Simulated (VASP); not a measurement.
# MnAs: structure and properties in VASP, part 2 of 12

Aim: relax MnAs with PBE + D3(BJ) + U, compute its properties on that cell and hold them against experiment. The start is a cell from a database of measured crystal structures.

VASP 6.6.1, plane waves and PAW; the level of theory is named at each step.

Still holding for the runs below: The k-mesh is coarse for a metal. A U on the itinerant d states of such a compound is hard to justify; it moves the bands at the Fermi level and favours large moments.

So far, moment of the cell, from the last line of the log (μB): step 2 (magnetic order: ferromagnetic) 7.70.

The database entry behind the starting cell differs from later determinations by our own check (0.1 to 0.3 % short, probably kX units), so it need not match the best structure at ambient conditions.

## (3) Magnetic order: antiferromagnetic within the cell

This step: PBE with D3(BJ), DFT+U (Mn d 3 eV), spin-polarised from an antiferromagnetic start; plane waves and PAW (Mn_pv, As) (VASP 6.6.1).

Next, a pattern with opposite moments.

File INCAR:

```
SYSTEM = MnAs
PREC = Accurate
ENCUT = 400
EDIFF = 1E-06
NELM = 100
ISMEAR = 0
SIGMA = 0.05
LREAL = .FALSE.
ALGO = Normal
GGA = PE
IVDW = 12
NBANDS = 26
ISPIN = 2
MAGMOM = 4 -4 0 0
LDAU = .TRUE.
LDAUTYPE = 2
LDAUL = 2 -1
LDAUU = 3 0
LDAUJ = 0 0
LDAUPRINT = 1
LASPH = .TRUE.
LMAXMIX = 4
LORBIT = 11
LWAVE = .FALSE.
LCHARG = .FALSE.
KPAR = 8
ISIF = 2
```

File POSCAR:

```
MnAs
1.0
    3.7100000000      0.0000000000      0.0000000000
   -1.8550000000      3.2129542480      0.0000000000
    0.0000000000      0.0000000000      5.6910000000
Mn As
2 2
Direct
    0.0000000000      0.0000000000      0.0000000000
    0.0000000000      0.0000000000      0.5000000000
    0.3333333333      0.6666666667      0.2500000000
    0.6666666667      0.3333333333      0.7500000000
```

File KPOINTS:

```
Automatic mesh
0
Gamma
7 7 4
0 0 0
```

PAW data sets: Mn_pv and As (PBE family, release 64).

Command:

```sh
> mpirun -np 8 vasp_std
```

Output:

```text
[banner, memory and clock lines left out]
running    8 mpi-ranks, on    1 nodes
 distrk:  each k-point on    1 cores,    8 groups
 distr:  one band on    1 cores,    1 groups

 POSCAR found type information on POSCAR MnAs
 POSCAR found :  2 types and       4 ions
 [... a notice as in an earlier step ...]

 LDA part: xc-table for (Slater+PW92), standard interpolation
 POSCAR, INCAR and KPOINTS ok, starting setup
 FFT: planning ... GRIDC
 FFT: planning ... GRID_SOFT
 FFT: planning ... GRID
 WAVECAR not read
 entering main loop
       N       E                     dE             d eps       ncg     rms          rms(c)
DAV:   1     0.299150328689E+03    0.29915E+03   -0.17516E+04  2792   0.123E+03
DAV:   2    -0.777083864838E+01   -0.30692E+03   -0.29693E+03  2516   0.370E+02
DAV:   3    -0.250572843490E+02   -0.17286E+02   -0.16867E+02  2910   0.948E+01
DAV:   4    -0.254353471161E+02   -0.37806E+00   -0.37677E+00  2790   0.136E+01
DAV:   5    -0.254402166531E+02   -0.48695E-02   -0.48686E-02  2882   0.178E+00    0.167E+01
DAV:   6    -0.255496735436E+02   -0.10946E+00   -0.29267E+01  2722   0.629E+01    0.198E+01
DAV:   7    -0.241981804944E+02    0.13515E+01   -0.10211E+01  2688   0.332E+01    0.686E+00
DAV:   8    -0.243132005954E+02   -0.11502E+00   -0.82672E-01  3030   0.566E+00    0.416E+00
DAV:   9    -0.242820644396E+02    0.31136E-01   -0.20301E-01  3188   0.419E+00    0.172E+00
DAV:  10    -0.243108955159E+02   -0.28831E-01   -0.40235E-02  2838   0.165E+00    0.946E-01
DAV:  11    -0.243217753098E+02   -0.10880E-01   -0.36670E-02  3162   0.120E+00    0.200E-01
DAV:  12    -0.243224949727E+02   -0.71966E-03   -0.19532E-03  2612   0.303E-01    0.104E-01
DAV:  13    -0.243226622594E+02   -0.16729E-03   -0.86334E-04  3266   0.182E-01    0.427E-02
DAV:  14    -0.243226602051E+02    0.20543E-05   -0.67587E-05  2594   0.730E-02    0.399E-02
DAV:  15    -0.243226735795E+02   -0.13374E-04   -0.40920E-05  3080   0.497E-02    0.999E-03
DAV:  16    -0.243226749961E+02   -0.14166E-05   -0.35684E-06  2158   0.156E-02    0.263E-03
DAV:  17    -0.243226752011E+02   -0.20497E-06   -0.50061E-07  1322   0.448E-03
   1 F= -.25806985E+02 E0= -.25805137E+02  d E =-.369512E-02  mag=     0.0000
```

Wall time 14 s (8 MPI ranks of AMD EPYC 7R43, shared host); peak memory 1.5 GiB.

Parts of OUTCAR (step 3):

```text
 Found     24 irreducible k-points:

   k-points           NKPTS =     24   k-points in BZ     NKDIM =     24   number of bands    NBANDS=     26

   NELECT =      36.0000    total number of electrons

atom =   1  type =  1  l = 2

 onsite density matrix

spin component  1

  0.8852  0.0000 -0.0000  0.0326  0.0000
  0.0000  0.8753 -0.0000 -0.0000  0.0326
 -0.0000 -0.0000  0.8823  0.0000 -0.0000
  0.0326 -0.0000  0.0000  0.8753 -0.0000
  0.0000  0.0326 -0.0000 -0.0000  0.8852

spin component  2

  0.1100 -0.0000  0.0000 -0.0891  0.0000
 -0.0000  0.1731  0.0000  0.0000 -0.0891
  0.0000  0.0000  0.0674  0.0000 -0.0000
 -0.0891  0.0000  0.0000  0.1731  0.0000
  0.0000 -0.0891 -0.0000  0.0000  0.1100

 occupancies and eigenvectors

  o =  0.0470  v =  0.0000  0.0000  0.0000  0.0000  0.0000  0.0000  0.5772  0.0000  0.0000  0.8166      0.0000  0.0000  0.0000  0.0000  0.0000  0.0000  0.0000  0.0000  0.0000  0.0000
  o =  0.0470  v =  0.0000  0.0000  0.0000  0.0000  0.0000  0.8166 -0.0000 -0.0000  0.5772 -0.0000      0.0000  0.0000  0.0000  0.0000  0.0000  0.0000  0.0000  0.0000  0.0000  0.0000
  o =  0.0674  v =  0.0000  0.0000  0.0000  0.0000  0.0000 -0.0000  0.0000 -1.0000 -0.0000  0.0000      0.0000  0.0000  0.0000  0.0000  0.0000  0.0000  0.0000  0.0000  0.0000  0.0000
  o =  0.2360  v =  0.0000  0.0000  0.0000  0.0000  0.0000 -0.0000  0.8166  0.0000  0.0000 -0.5772      0.0000  0.0000  0.0000  0.0000  0.0000  0.0000  0.0000  0.0000  0.0000  0.0000
  o =  0.2360  v =  0.0000  0.0000  0.0000  0.0000  0.0000 -0.5772 -0.0000 -0.0000  0.8166  0.0000      0.0000  0.0000  0.0000  0.0000  0.0000  0.0000  0.0000  0.0000  0.0000  0.0000
  o =  0.8473  v =  0.0000 -0.7585  0.0000  0.0000  0.6517  0.0000  0.0000  0.0000  0.0000  0.0000      0.0000  0.0000  0.0000  0.0000  0.0000  0.0000  0.0000  0.0000  0.0000  0.0000
  o =  0.8473  v = -0.6517  0.0000 -0.0000  0.7585  0.0000  0.0000  0.0000  0.0000  0.0000  0.0000      0.0000  0.0000  0.0000  0.0000  0.0000  0.0000  0.0000  0.0000  0.0000  0.0000
  o =  0.8823  v =  0.0000 -0.0000 -1.0000 -0.0000 -0.0000  0.0000  0.0000  0.0000  0.0000  0.0000      0.0000  0.0000  0.0000  0.0000  0.0000  0.0000  0.0000  0.0000  0.0000  0.0000
  o =  0.9132  v =  0.0000  0.6517 -0.0000 -0.0000  0.7585  0.0000  0.0000  0.0000  0.0000  0.0000      0.0000  0.0000  0.0000  0.0000  0.0000  0.0000  0.0000  0.0000  0.0000  0.0000
  o =  0.9132  v = -0.7585 -0.0000  0.0000 -0.6517 -0.0000  0.0000  0.0000  0.0000  0.0000  0.0000      0.0000  0.0000  0.0000  0.0000  0.0000  0.0000  0.0000  0.0000  0.0000  0.0000

atom =   2  type =  1  l = 2

 onsite density matrix

spin component  1

  0.1100  0.0000  0.0000  0.0891  0.0000
  0.0000  0.1731 -0.0000  0.0000  0.0891
  0.0000 -0.0000  0.0674 -0.0000 -0.0000
  0.0891  0.0000 -0.0000  0.1731 -0.0000
  0.0000  0.0891 -0.0000 -0.0000  0.1100

spin component  2

  0.8852 -0.0000  0.0000 -0.0326  0.0000
 -0.0000  0.8753  0.0000  0.0000 -0.0326
  0.0000  0.0000  0.8823 -0.0000 -0.0000
 -0.0326  0.0000 -0.0000  0.8753  0.0000
  0.0000 -0.0326 -0.0000  0.0000  0.8852

 occupancies and eigenvectors

  o =  0.0470  v = -0.0000 -0.5772  0.0000  0.0000  0.8166  0.0000  0.0000  0.0000  0.0000  0.0000      0.0000  0.0000  0.0000  0.0000  0.0000  0.0000  0.0000  0.0000  0.0000  0.0000
  o =  0.0470  v =  0.8166 -0.0000 -0.0000 -0.5772  0.0000  0.0000  0.0000  0.0000  0.0000  0.0000      0.0000  0.0000  0.0000  0.0000  0.0000  0.0000  0.0000  0.0000  0.0000  0.0000
  o =  0.0674  v =  0.0000  0.0000  1.0000 -0.0000 -0.0000  0.0000  0.0000  0.0000  0.0000  0.0000      0.0000  0.0000  0.0000  0.0000  0.0000  0.0000  0.0000  0.0000  0.0000  0.0000
  o =  0.2360  v = -0.0000  0.8166 -0.0000 -0.0000  0.5772  0.0000  0.0000  0.0000  0.0000  0.0000      0.0000  0.0000  0.0000  0.0000  0.0000  0.0000  0.0000  0.0000  0.0000  0.0000
  o =  0.2360  v =  0.5772  0.0000  0.0000  0.8166  0.0000  0.0000  0.0000  0.0000  0.0000  0.0000      0.0000  0.0000  0.0000  0.0000  0.0000  0.0000  0.0000  0.0000  0.0000  0.0000
  o =  0.8473  v =  0.0000  0.0000  0.0000  0.0000  0.0000  0.0000  0.7585  0.0000 -0.0000  0.6517      0.0000  0.0000  0.0000  0.0000  0.0000  0.0000  0.0000  0.0000  0.0000  0.0000
  o =  0.8473  v =  0.0000  0.0000  0.0000  0.0000  0.0000  0.6517  0.0000 -0.0000  0.7585 -0.0000      0.0000  0.0000  0.0000  0.0000  0.0000  0.0000  0.0000  0.0000  0.0000  0.0000
  o =  0.8823  v =  0.0000  0.0000  0.0000  0.0000  0.0000  0.0000  0.0000 -1.0000 -0.0000 -0.0000      0.0000  0.0000  0.0000  0.0000  0.0000  0.0000  0.0000  0.0000  0.0000  0.0000
  o =  0.9132  v =  0.0000  0.0000  0.0000  0.0000  0.0000  0.0000  0.6517  0.0000 -0.0000 -0.7585      0.0000  0.0000  0.0000  0.0000  0.0000  0.0000  0.0000  0.0000  0.0000  0.0000
  o =  0.9132  v =  0.0000  0.0000  0.0000  0.0000  0.0000 -0.7585  0.0000 -0.0000  0.6517 -0.0000      0.0000  0.0000  0.0000  0.0000  0.0000  0.0000  0.0000  0.0000  0.0000  0.0000

 E-fermi :   6.7341

 spin component 1
 k-point     1 :       0.0000    0.0000    0.0000
  band No.  band energies     occupation
    ...
     12       2.8821      1.00000
     13       2.8821      1.00000
     14       3.1053      1.00000
     15       6.0935      1.00000
     16       6.0935      1.00000
     17       7.4614      0.00000
     18       7.4614      0.00000
     19       8.3490      0.00000
     20       8.6904      0.00000
     21       8.6904      0.00000
    ...

 k-point     2 :       0.1429    0.0000    0.0000
  band No.  band energies     occupation
    ...
     13       2.8391      1.00000
     14       3.0725      1.00000
     15       5.1871      1.00000
     16       5.9690      1.00000
     17       6.1505      1.00000
     18       7.0440      0.00000
     19       8.4585      0.00000
     20       8.6495      0.00000
     21       9.0596      0.00000
     22       9.3711      0.00000
    ...

 k-point     3 :       0.2857    0.0000    0.0000
  band No.  band energies     occupation
    ...
     14       3.0226      1.00000
     15       3.8833      1.00000
     16       4.8147      1.00000
     17       5.4835      1.00000
     18       6.6811      0.93303
     19       7.3415      0.00000
     20       8.4804      0.00000
     21       9.2634      0.00000
     22       9.5245      0.00000
     23      10.2430      0.00000
    ...

 k-point     4 :       0.4286    0.0000    0.0000
  band No.  band energies     occupation
    ...
     15       3.3148      1.00000
     16       4.0432      1.00000
     17       4.9347      1.00000
     18       6.0453      1.00000
     19       6.5694      1.00000
     20       8.4225      0.00000
     21       9.3430      0.00000
     22       9.3452      0.00000
     23      10.0255      0.00000
     24      11.1996      0.00000
    ...

 Edisp (eV)   -1.48431

  Total       1.08266     1.08266     1.27618     0.00000     0.00000     0.00000
  in kB      25.57029    25.57029    30.14086     0.00000     0.00000     0.00000
  external pressure =       27.09 kB  Pullay stress =        0.00 kB

  FREE ENERGIE OF THE ION-ELECTRON SYSTEM (eV)
  ---------------------------------------------------
  free  energy   TOTEN  =       -25.8069845126 eV

  energy  without entropy=      -25.8032893956  energy(sigma->0) =      -25.80513695

 total charge
# of ion       s       p       d       tot
------------------------------------------
    1        0.287   6.254   5.013  11.554
    2        0.287   6.254   5.013  11.554
    3        1.229   1.552   0.046   2.826
    4        1.229   1.552   0.046   2.826
--------------------------------------------------
tot          3.032  15.612  10.117  28.761

 magnetization (x)
# of ion       s       p       d       tot
------------------------------------------
    1        0.039   0.046   3.762   3.847
    2       -0.039  -0.046  -3.762  -3.847
    3        0.000   0.000   0.000   0.000
    4        0.000   0.000   0.000   0.000
--------------------------------------------------
tot         -0.000   0.000   0.000   0.000

[... 9 parts as in an earlier step ...]

[... 4 further parts left out ...]
```

At this level the cell is under a pressure of 2.7 GPa, so at these settings it is away from equilibrium.

Numbers from this step:

```yaml
scf_cycles: 17
bands: 26
free_energy_toten: -25.81 eV
energy_at_zero_smearing: -25.81 eV
fermi_energy: 6.734 eV
pressure: 2.709 GPa
```

Spin moment in the PAW sphere by atom:

```csv
atom,spin moment in the PAW sphere (μB)
Mn1,3.85
Mn2,-3.85
As3,0.00
As4,0.00
```

The energy lies +89.1 meV an atom from the first pattern. The run ends antiferromagnetic with a largest moment of 3.85 μB, and the mesh shows no gap.

(Part 2 of 12 ends here.)

[Lines on the potential files, build, host, timing and source positions are cut from VASP's logs without a mark.]

[Logs are printed without paths, hosts, clocks, repeated set-up lines and the standing remarks that a program may print on its own settings, such as how far it seeks lower states.]

[Hosts, paths, dates, database ids (printed as entryN), source tags and the programs' standing remarks are cut or masked in the printed files.]

[A measured line is paired with the nearest computed mode of its activity, which favours agreement.]

[In band tables of VASP the shares of atoms and orbitals are scaled to a sum of 1 inside the atoms' spheres.]
